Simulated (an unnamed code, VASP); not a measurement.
# Cross-check of AlSi23O48 (Al_Si) between VASP and the unnamed code

Wanted: the spread between two codes on one cell, functional and k mesh. Of the first pair: The structure shown is the start of the unnamed-code relaxation below; VASP solves that cell, so the two are compared at the walk's first step.

Calculated with the unnamed code; plane waves, with VASP 6.6.1 beside it; HSE06.

## (1) The starting structure

The cell holds 72 atoms: 23 Si, 48 O and 1 Al. Its edges and angles: a = 9.842 Å, b = 9.842 Å, c = 10.833 Å, α = 90.0°, β = 90.0°, γ = 120.0°. It derives from SiO2 (SiO2 (P3_121)). Nearest the centre at fractional (0.266, 0.266, 0.500): Al72 at 0.09 Å, O24 at 1.69 Å, O33 at 1.69 Å, O31 at 1.78 Å, O29 at 1.78 Å, Si2 at 3.03 Å, Si5 at 3.04 Å, Si11 at 3.11 Å. The cell carries charge −1.

Structure file:

```cif
data_structure
_symmetry_space_group_name_H-M 'P 1'
_symmetry_Int_Tables_number 1
_cell_length_a 9.8422
_cell_length_b 9.8422
_cell_length_c 10.8331
_cell_angle_alpha 90.000
_cell_angle_beta 90.000
_cell_angle_gamma 120.000
_cell_volume 908.80
loop_
_atom_site_label
_atom_site_type_symbol
_atom_site_fract_x
_atom_site_fract_y
_atom_site_fract_z
_atom_site_occupancy
Si1 Si 0.26802 0.26756 0.99986 1
Si2 Si 0.00478 0.23213 0.33121 1
Si3 Si 0.23740 0.00321 0.16916 1
Si4 Si 0.00368 0.23704 0.83056 1
Si5 Si 0.23258 0.00442 0.66868 1
Si6 Si 0.26448 0.76633 0.00105 1
Si7 Si 0.00045 0.73563 0.33332 1
Si8 Si 0.23138 0.49814 0.16708 1
Si9 Si 0.26415 0.77064 0.50384 1
Si10 Si 0.99843 0.73107 0.83194 1
Si11 Si 0.23557 0.50738 0.66508 1
Si12 Si 0.76691 0.26399 0.99885 1
Si13 Si 0.50771 0.23508 0.33467 1
Si14 Si 0.73162 0.99786 0.16794 1
Si15 Si 0.77097 0.26382 0.49596 1
Si16 Si 0.49871 0.23089 0.83282 1
Si17 Si 0.73589 0.00014 0.66654 1
Si18 Si 0.76370 0.76322 0.99985 1
Si19 Si 0.49483 0.73334 0.33583 1
Si20 Si 0.73734 0.49788 0.16467 1
Si21 Si 0.76132 0.76094 0.50002 1
Si22 Si 0.49832 0.73702 0.83517 1
Si23 Si 0.73392 0.49445 0.66411 1
O24 O 0.14017 0.20481 0.37958 1
O25 O 0.29585 0.42947 0.06024 1
O26 O 0.06625 0.36331 0.22106 1
O27 O 0.20953 0.13611 0.10696 1
O28 O 0.37032 0.07271 0.27450 1
O29 O 0.45023 0.29893 0.44446 1
O30 O 0.13665 0.20922 0.89272 1
O31 O 0.29989 0.45010 0.55547 1
O32 O 0.07321 0.36971 0.72504 1
O33 O 0.20505 0.13975 0.62047 1
O34 O 0.36385 0.06584 0.77875 1
O35 O 0.42993 0.29533 0.93957 1
O36 O 0.13379 0.70830 0.39479 1
O37 O 0.29161 0.92792 0.06022 1
O38 O 0.07402 0.86848 0.22721 1
O39 O 0.20614 0.63432 0.10766 1
O40 O 0.36023 0.57189 0.27606 1
O41 O 0.42523 0.79502 0.44338 1
O42 O 0.13212 0.70448 0.89446 1
O43 O 0.29317 0.93505 0.55827 1
O44 O 0.07149 0.86107 0.72504 1
O45 O 0.20423 0.64554 0.61580 1
O46 O 0.36080 0.57639 0.77877 1
O47 O 0.42905 0.79854 0.94330 1
O48 O 0.64604 0.20395 0.38389 1
O49 O 0.79896 0.42846 0.05674 1
O50 O 0.57662 0.36051 0.22110 1
O51 O 0.70516 0.13162 0.10544 1
O52 O 0.86161 0.07087 0.27487 1
O53 O 0.93535 0.29271 0.44155 1
O54 O 0.63480 0.20558 0.89233 1
O55 O 0.79545 0.42494 0.55638 1
O56 O 0.57254 0.35979 0.72388 1
O57 O 0.70857 0.13344 0.60498 1
O58 O 0.86878 0.07371 0.77260 1
O59 O 0.92851 0.29140 0.93953 1
O60 O 0.62975 0.70489 0.39322 1
O61 O 0.79092 0.92408 0.06114 1
O62 O 0.56854 0.86346 0.22679 1
O63 O 0.70638 0.63076 0.10609 1
O64 O 0.86913 0.57348 0.27157 1
O65 O 0.92296 0.79007 0.43937 1
O66 O 0.63139 0.70614 0.89351 1
O67 O 0.79037 0.92259 0.56057 1
O68 O 0.57373 0.86888 0.72831 1
O69 O 0.70554 0.62949 0.60690 1
O70 O 0.86407 0.56797 0.77312 1
O71 O 0.92459 0.79036 0.93869 1
Al72 Al 0.27458 0.27415 0.50000 1
```

## (2) the unnamed code: relaxation, HSE06

The unnamed code runs on its PAW soft_1 files.

The two programs are compared at the cell with which this relaxation starts, whose forces are those of its first step.

Contents of input.yaml:

```yaml
crystal:
  checkpoint: "../qm1.relax.run"
  host: checkpoint
total_charge: -1
basis:
  ecutwfc: 420
  xc_grid: 2
hamiltonian:
  xc: hse06
  pseudopotentials: { kind: paw, paw: { folder: soft_1 } }
kpoints:
  mp_grid: { grid: [1, 1, 1] }
scf:
  occupations: { method: fixed }
  max_iter: 80
output:
  forces: true
  charged_corrections:
    epsilon: [2.49, 2.49, 2.52]
    static_epsilon: [4.64, 4.64, 4.86]
    defect_position: [0.265514, 0.265514, 0.5]
relax:
  f_tol: 0.03
  max_steps: 40
  escape_saddle: false
checkpoint:
  write: "../qm1.hrelax.run"
  compress: false
  write_wavefunctions: true
  write_every: 100000
```

Started as:

```console
> dft run input.yaml --threads 8 --pin off --max-ram 18841MiB --backend cpu --events-out ev --progress --plain --runs-dir out
```

Numbers of over 12 decimals in the logs are rounded to 6 here.

Log:

```text
crystal.checkpoint: the structure is that of <dir>, a `relax` run, at its step 5: its result, under r2scan at a charge of -1 e; 72 atoms read, 0 with a starting moment; this deck's functional is hse06; no density is read with it (checkpoint.read); crystal.structure_sha256 for this input is
exact exchange: scf.exx.singularity resolves to wigner_seitz, which cuts the screened interaction at the faces of the exchange supercell's Wigner-Seitz cell, so that each pair interacts once, at the shortest of its separations (the periodic images that this leaves out come, for a point-like exchange hole, to about 0.009 eV on a filled level). The cut falls within the interaction's reach, and what an exchange supercel [...]
Engine: dft, aarch64-unknown-linux-gnu
Pseudopotentials: kind: paw
Pseudopotential: Si, paw, valence charge 4, recommended cutoff 420 eV (normal), soft_1/Si.paw
Pseudopotential: O, paw, valence charge 6, recommended cutoff 420 eV (normal), soft_1/O.paw
Pseudopotential: Al, paw, valence charge 3, recommended cutoff 420 eV (normal), soft_1/Al.paw
Functional definition: HSE06
  parameter a = 0.25
  parameter omega = 0.11/bohr
  exchange = pbe_x - a*pbe_x_sr(omega) + a*exact_x_sr(omega)
  correlation = pbe_c
davidson cushion auto → on  (no smearing: the cushion is to keep the highest requested band from converging to the state above it; pin scf.eigensolver.cushion to override)
Crystal: 72 atoms, lattice volume = 908.797 Å³
Basis set: ecut = 420 eV, 17845 PW (Γ), exchange–correlation on 144×144×150 points (8 copies of the dense FFT grid, shifted against one another)
Bands: 264, of which v1, the nominal top of the filled ones, is band 192 counted from 1 (191 counted from 0)
Symmetry: 1 space group operations
Space group: P1 (ITA 1), of the structure as read, at distance tolerance 9.7e-5 Å
k-points: 1
Non-local potential: Si, projectors of the file, l = 0: 2, l = 1: 2, l = 2: 1
Non-local potential: O, projectors of the file, l = 0: 2, l = 1: 2, l = 2: 1
Non-local potential: Al, projectors of the file, l = 0: 2, l = 1: 2, l = 2: 1
PAW form: soft (Blöchl's): semilocal exchange-correlation on the pseudo side does not see the compensation charge
PAW frozen core: Si, regenerated for the run's functional, and the local potential with it (the file was generated under x = pbe(κ = 0.804, μ = 0.219515), c = pbe(β = 0.066725))
PAW frozen core: O, regenerated for the run's functional, and the local potential with it (the file was generated under x = pbe(κ = 0.804, μ = 0.219515), c = pbe(β = 0.066725))
PAW frozen core: Al, regenerated for the run's functional, and the local potential with it (the file was generated under x = pbe(κ = 0.804, μ = 0.219515), c = pbe(β = 0.066725))
PAW one-centre angular grid: Si, 110 points (default); XC on 64 Gauss nodes
PAW one-centre angular grid: O, 110 points (default); XC on 96 Gauss nodes
PAW one-centre angular grid: Al, 110 points (default); XC on 64 Gauss nodes
Initial density: superposition of atomic densities (chi_scale 0.1, normalization cell, long waves kept (reshape's long-wave potential 0.03 eV rms))
Initial wavefunctions: pseudopotential atomic-orbital guess
Functional: x = pbe(κ = 0.804, μ = 0.219515), c = pbe(β = 0.066725), warm-up for x = pbe(κ = 0.804, μ = 0.219515) + 0.25 (exact − pbe) at short range (hse, ω = 0.207870 Å⁻¹), c = pbe(β = 0.066725); HSE06 as pw.x's `hse` composes it (authors' and Libxc's form: `xc: wpbeh`)
SCF iter   1: F=—  HF=-42510.676512 eV  |F-HF|=—  |Δ(HF+E_count)|=         —  Δρ=1.30e-1  dr2=1.38e2  ethr=1.00e-1  ⟨swp⟩=5.0  Hψ=970  notcnv=0
preconditioner: auto → none  [insulator: Δε(μ)=7.227 eV  Ē_g=18.063 eV  n_scr=212 (ndim 8)  ℏωp=24.1 eV  f_vac=0.004]
SCF iter   2: F=—  HF=-42477.707548 eV  |F-HF|=—  |Δ(HF+E_count)|=    3.30e1  Δρ=6.73e-2  dr2=1.74e1  ethr=3.60e-2  ⟨swp⟩=4.0  Hψ=778  notcnv=0
[...]
--- Band table (eV) ---
  k-point 0: bands = [... 188 lower, 1.2197, 1.4741, 1.5039, 1.7219, 8.8977, 10.9099, 10.9260, 11.2719, ... 44 higher]
  guard bands above this table: 24 of the run's 264 bands. The solve was not asked for them (output.publish_guard_bands: true or output.eigenvalues: true publishes all)
--- Relaxed structure (5 steps of the walk, 5 accepted, 0 SCFs on fresh bases) ---
  F+E_penalty+E_count = -42482.35889801 eV   max|allowed force component| = 2.252e-2 eV/Å
  atoms:
    - { symbol: Si, position: [0.267265, 0.266815, -7.735101722809433e-5] }
    - { symbol: Si, position: [0.00476642, 0.232890, 0.331306] }
    - { symbol: Si, position: [0.238127, 0.0032244, 0.169161] }
    - { symbol: O, position: [0.138938, 0.204621, 0.380214] }
    - { symbol: O, position: [0.295507, 0.428093, 0.061053] }
    - { symbol: O, position: [0.067384, 0.364667, 0.222038] }
    - { symbol: O, position: [0.209511, 0.134896, 0.106156] }
    - { symbol: O, position: [0.371843, 0.074053, 0.273371] }
    - { symbol: O, position: [0.448936, 0.298588, 0.443833] }
    - { symbol: Al, position: [0.273683, 0.273255, 0.499925] }
    - { symbol: Si, position: [0.00368896, 0.237706, 0.830686] }
    - { symbol: Si, position: [0.233345, 0.00435515, 0.668546] }
    - { symbol: O, position: [0.135364, 0.209087, 0.893675] }
    - { symbol: O, position: [0.299009, 0.448509, 0.556010] }
    - { symbol: O, position: [0.074510, 0.371446, 0.726493] }
    - { symbol: O, position: [0.205079, 0.138535, 0.619652] }
    - { symbol: O, position: [0.365146, 0.066964, 0.777796] }
    - { symbol: O, position: [0.428551, 0.295061, 0.938802] }
    - { symbol: Si, position: [0.263654, 0.765540, 0.00102363] }
    - { symbol: Si, position: [0.000599995, 0.736214, 0.333361] }
    - { symbol: Si, position: [0.232021, 0.498126, 0.167104] }
    - { symbol: O, position: [0.132578, 0.708121, 0.395839] }
    - { symbol: O, position: [0.291294, 0.926543, 0.061020] }
    - { symbol: O, position: [0.075479, 0.869830, 0.228378] }
    - { symbol: O, position: [0.206290, 0.633207, 0.106808] }
    - { symbol: O, position: [0.361630, 0.572977, 0.275022] }
    - { symbol: O, position: [0.424019, 0.794714, 0.442418] }
    - { symbol: Si, position: [0.263668, 0.769984, 0.503863] }
    - { symbol: Si, position: [-0.00165609, 0.731666, 0.831931] }
    - { symbol: Si, position: [0.236262, 0.507356, 0.665153] }
    - { symbol: O, position: [0.130529, 0.704141, 0.895506] }
    - { symbol: O, position: [0.293278, 0.934055, 0.558812] }
    - { symbol: O, position: [0.072900, 0.861998, 0.725840] }
    - { symbol: O, position: [0.204686, 0.644824, 0.615245] }
    - { symbol: O, position: [0.362634, 0.577521, 0.777606] }
    - { symbol: O, position: [0.427534, 0.798276, 0.942228] }
    - { symbol: Si, position: [0.765989, 0.263199, -0.00116262] }
    - { symbol: Si, position: [0.507766, 0.235813, 0.334696] }
    - { symbol: Si, position: [0.732094, -0.00213083, 0.167918] }
[...]
- { symbol: Si, position: [0.770409, 0.263244, 0.495975] }
    - { symbol: Si, position: [0.498591, 0.231595, 0.832748] }
    - { symbol: Si, position: [0.736664, 0.000195805, 0.666485] }
[...]
- { symbol: Si, position: [0.763283, 0.762829, -7.642316640887314e-5] }
    - { symbol: Si, position: [0.494908, 0.733916, 0.335670] }
    - { symbol: Si, position: [0.738119, 0.497999, 0.164715] }
[...]
- { symbol: O, position: [0.870718, 0.574776, 0.270492] }
    - { symbol: O, position: [0.921669, 0.789802, 0.438404] }
    - { symbol: Si, position: [0.760708, 0.760283, 0.499924] }
    - { symbol: Si, position: [0.498465, 0.737704, 0.835138] }
    - { symbol: Si, position: [0.734374, 0.494498, 0.664174] }
    - { symbol: O, position: [0.630346, 0.706426, 0.894631] }
    - { symbol: O, position: [0.790219, 0.921250, 0.561433] }
    - { symbol: O, position: [0.575231, 0.870322, 0.729373] }
    - { symbol: O, position: [0.705437, 0.628312, 0.605879] }
    - { symbol: O, position: [0.864995, 0.569212, 0.772277] }
    - { symbol: O, position: [0.923506, 0.790677, 0.937628] }
```

The job ended after 3.2 min (8 threads of Arm Neoverse V2, shared host; peak memory 2.1 GiB).

## (3) VASP: single point, HSE06, start cell, pair 1

The same cell, functional and mesh now go to VASP, with its own data sets.

Lines of VASP's logs that name or quote its potential files are left out.

The run reads the wave functions of an earlier VASP run, which isn't shown here.

Contents of INCAR:

```
SYSTEM = AlSi23O48
PREC = Accurate
ENCUT = 520
EDIFF = 1E-06
NELM = 100
ISMEAR = 0
SIGMA = 0.01
LREAL = Auto
ALGO = Normal
LHFCALC = .TRUE.
AEXX = 0.25
GGA = PE
HFSCREEN = 0.208
LASPH = .TRUE.
NELECT = 384
NBANDS = 242
PRECFOCK = Fast
LORBIT = 11
LWAVE = .FALSE.
LCHARG = .FALSE.
ISIF = 2
```

Contents of POSCAR:

```
AlSi23O48
1.0
    9.8422041343      0.0000000000      0.0000000000
   -4.9211020672      8.5235988096      0.0000000000
    0.0000000000      0.0000000000     10.8330695259
Si O Al
23 48 1
Direct
    0.2680153930      0.2675610445      0.9998585812
    0.0047816791      0.2321267160      0.3312058500
    0.2374018404      0.0032085039      0.1691606424
    0.0036822163      0.2370430666      0.8305574868
    0.2325815125      0.0044239529      0.6686771448
    0.2644756605      0.7663270112      0.0010516871
    0.0004543833      0.7356319954      0.3333246400
    0.2313812577      0.4981415825      0.1670757301
    0.2641533879      0.7706400954      0.5038362384
    0.9984343160      0.7310712458      0.8319437975
    0.2355744873      0.5073750063      0.6650849958
    0.7669074744      0.2639947105      0.9988536029
    0.5077103034      0.2350823924      0.3346681189
    0.7316220163      0.9978564219      0.1679408588
    0.7709679759      0.2638191978      0.4959641390
    0.4987132717      0.2308868641      0.8328174188
    0.7358946857      0.0001444226      0.6665367542
    0.7637036628      0.7632175265      0.9998507348
    0.4948312498      0.7333402404      0.3358307626
    0.7373434037      0.4978757324      0.1646655175
    0.7613173198      0.7609387942      0.5000234686
    0.4983241293      0.7370208453      0.8351703992
    0.7339208687      0.4944481896      0.6641138952
    0.1401650260      0.2048107893      0.3795836434
    0.2958458588      0.4294709408      0.0602358361
    0.0662450935      0.3633092159      0.2210600601
    0.2095310773      0.1361076496      0.1069612816
    0.3703166043      0.0727141216      0.2745034538
    0.4502342192      0.2989326524      0.4444576847
    0.1366472939      0.2092241833      0.8927231545
    0.2998911698      0.4501022497      0.5554713727
    0.0732114826      0.3697123798      0.7250401173
    0.2050500169      0.1397485999      0.6204680016
    0.3638476754      0.0658431975      0.7787459482
    0.4299257420      0.2953346417      0.9395732184
    0.1337887430      0.7083023421      0.3947934599
    0.2916147893      0.9279172069      0.0602190357
    0.0740233044      0.8684789331      0.2272131637
    0.2061387805      0.6343178651      0.1076553600
    0.3602318688      0.5718854335      0.2760610917
    0.4252335409      0.7950238099      0.4433821816
    0.1321226812      0.7044813035      0.8944568275
    0.2931678820      0.9350495229      0.5582652253
    0.0714865446      0.8610744316      0.7250354095
    0.2042317949      0.6455411761      0.6158001649
    0.3608000808      0.5763946790      0.7787738258
    0.4290493500      0.7985441540      0.9432950629
    0.6460356776      0.2039518798      0.3838916560
    0.7989587594      0.4284636198      0.0567426433
    0.5766172805      0.3605149736      0.2211038150
    0.7051627832      0.1316187006      0.1054359521
    0.8616122101      0.0708729978      0.2748712166
    0.9353535345      0.2927068784      0.4415496447
    0.6347973846      0.2055792441      0.8923277910
    0.7954534162      0.4249367058      0.5563842257
    0.5725365768      0.3597852349      0.7238771967
    0.7085697574      0.1334412876      0.6049838399
    0.8687848941      0.0737093585      0.7726015217
    0.9285144158      0.2913963990      0.9395303866
    0.6297459305      0.7048894644      0.3932205909
    0.7909207668      0.9240750505      0.0611436120
    0.5685355294      0.8634603956      0.2267929689
    0.7063777725      0.6307599783      0.1060903373
    0.8691297824      0.5734790092      0.2715662438
    0.9229608475      0.7900659276      0.4393687300
    0.6313884065      0.7061378808      0.8935099121
    0.7903677919      0.9225878852      0.5605692814
    0.5737297879      0.8688766524      0.7283080738
    0.7055381093      0.6294864552      0.6068955788
    0.8640694104      0.5679698339      0.7731186419
    0.9245920213      0.7903614601      0.9386899969
    0.2745766310      0.2741536823      0.5000025143
```

Contents of KPOINTS:

```
Automatic mesh
0
Gamma
1 1 1
0 0 0
```

The projector-augmented-wave data sets are Si, O and Al (PBE family, release 64).

Started as:

```console
> export OMP_NUM_THREADS=3
> mpirun -np 1 vasp_gam
```

Log:

```text
[banner, memory and clock lines left out]
running    1 mpi-ranks, on    1 nodes
[...]
Offloading initialized ...    1 GPUs detected
[...]
LDA part: xc-table for (Slater+PW92), standard interpolation
 found WAVECAR, reading the header
 POSCAR, INCAR and KPOINTS ok, starting setup
[...]
reading WAVECAR
 the WAVECAR file was read successfully
 initial charge from wavefunction
 entering main loop
       N       E                     dE             d eps       ncg     rms          rms(c)
DAV:   1    -0.693611421249E+03   -0.69361E+03   -0.11612E+01   544   0.873E+00    0.171E+01
DAV:   2    -0.693703929420E+03   -0.92508E-01   -0.46264E-01   568   0.145E+00    0.126E+01
DAV:   3    -0.693668885974E+03    0.35043E-01   -0.37924E-02   560   0.398E-01    0.779E+00
DAV:   4    -0.693660993924E+03    0.78920E-02   -0.12747E-02   568   0.210E-01    0.455E+00
[...]
DAV:   9    -0.693657582171E+03    0.17048E-04   -0.14619E-05   576   0.114E-02    0.281E-01
DAV:  10    -0.693657579210E+03    0.29612E-05   -0.49880E-06   552   0.713E-03    0.161E-01
DAV:  11    -0.693657579558E+03   -0.34813E-06   -0.17350E-06   384   0.483E-03
   1 F= -.69365758E+03 E0= -.69365758E+03  d E =-.831166E-12
```

Parts of OUTCAR (step 3):

```text
  Total       10.2389416      8.5808413     10.0573591     -1.4321374     -0.1773820      0.3416394
  in kB       18.0508954     15.1277226     17.7307719     -2.5248081     -0.3127183      0.6022982
  external PRESSURE =      16.9697966 kB  Pullay stress =       0.0000000 kB

 POSITION                                       TOTAL-FORCE (eV/Angst)
 -----------------------------------------------------------------------------------
      1.32117      2.28058     10.83154         0.001075      0.003961      0.007729
     -1.09526      1.97856      3.58798        -0.008999     -0.008280      0.000471
      2.32077      0.02735      1.83253        -0.011137     -0.005723     -0.005366
     -1.13027      2.02046      8.99749         0.005664     -0.010913      0.007982
      2.26734      0.03771      7.24383         0.002554     -0.016099     -0.002733
     -1.16815      6.53186      0.01139        -0.003817      0.001973      0.005837
     -3.61565      6.27023      3.61093        -0.001123     -0.011965     -0.003876
     -0.17410      4.24596      1.80994        -0.005263      0.007217      0.001793
     -1.19255      6.56863      5.45809         0.007708     -0.004674     -0.009388
      6.22912      6.23136      9.01250        -0.000835     -0.004408     -0.002255
     -0.17827      4.32466      7.20491        -0.006833     -0.003672      0.012607
      6.24891      2.25019     10.82065        -0.001506      0.001868      0.004630
      3.84012      2.00375      3.62548         0.000702     -0.010838     -0.012940
      2.29022      8.50533      1.81931        -0.002712     -0.008635      0.004025
[...]
-----------------------------------------------------------------------------------
    total drift:                                0.008183      0.008571     -0.004783

  FREE ENERGIE OF THE ION-ELECTRON SYSTEM (eV)
  ---------------------------------------------------
  free  energy   TOTEN  =      -693.6575795578 eV

  energy  without entropy=     -693.6575795578  energy(sigma->0) =     -693.65757956

[... 3 further parts left out ...]
[key lines of the parts left out:]
E-fermi :   0.3719
```

The run ends at a pressure of 1.70 GPa, with forces up to 0.10 eV/Å.

## (4) Comparison

Known differences besides the potentials themselves: exact exchange at q = 0 is treated differently, which shows on coarse meshes; VASP keeps PBE cores, the unnamed code makes them for the functional; fixed occupations in the unnamed code, narrow Gaussian smearing in VASP; the cutoff is 420 eV in the unnamed code and 520 eV in VASP (PREC = Accurate, projectors in real space); VASP takes a coarser grid for exact exchange (PRECFOCK = Fast). Total energies have different zeros and are not compared.

Forces on 9 of the 72 atoms, those with the largest forces and the largest differences (eV/Å; atoms numbered as in POSCAR):

```csv
atom,"unnamed code x, y, z","VASP x, y, z"
Si11,"0.037, -0.005, -0.032","-0.007, -0.004, 0.013"
Si13,"-0.023, 0.026, 0.031","0.001, -0.011, -0.013"
O24,"-0.098, 0.039, 0.018","-0.061, 0.039, 0.042"
O25,"-0.018, -0.061, 0.039","-0.036, -0.076, 0.057"
O29,"0.006, -0.054, -0.091","-0.018, -0.051, -0.068"
O31,"-0.052, -0.031, 0.089","-0.037, -0.050, 0.066"
O33,"0.089, -0.066, -0.022","0.070, -0.033, -0.046"
O40,"-0.004, 0.060, -0.045","-0.018, 0.077, -0.062"
O45,"0.057, -0.007, -0.064","0.080, -0.014, -0.064"
```

The forces differ by 16 meV/Å r.m.s., which is 36.5 % of the r.m.s. force of 0.045 eV/Å (both taken over all components). The cell carries a charge of -1 e against a uniform background, so its pressure also hangs on how the neutralising background is counted, and in a defect's cell a gap may be the spacing between its levels.

## (5) the unnamed code: relaxation, HSE06

This run makes the geometry at which the two programs are then compared.

The structure compared here is the end of the unnamed-code relaxation.

This is the run of step 2 again, met here at its other cell.

(Part 1 of 2 ends here.)

[Lines on the potential files, build, host, timing and source positions are cut from VASP's logs without a mark.]

[Logs are printed without paths, hosts, clocks, repeated set-up lines and the standing remarks that a program may print on its own settings, such as how far it seeks lower states.]

[Hosts, paths, dates, database ids (printed as entryN), source tags and the programs' standing remarks are cut or masked in the printed files.]

[VASP runs that did not converge can be left out without a line of their own.]
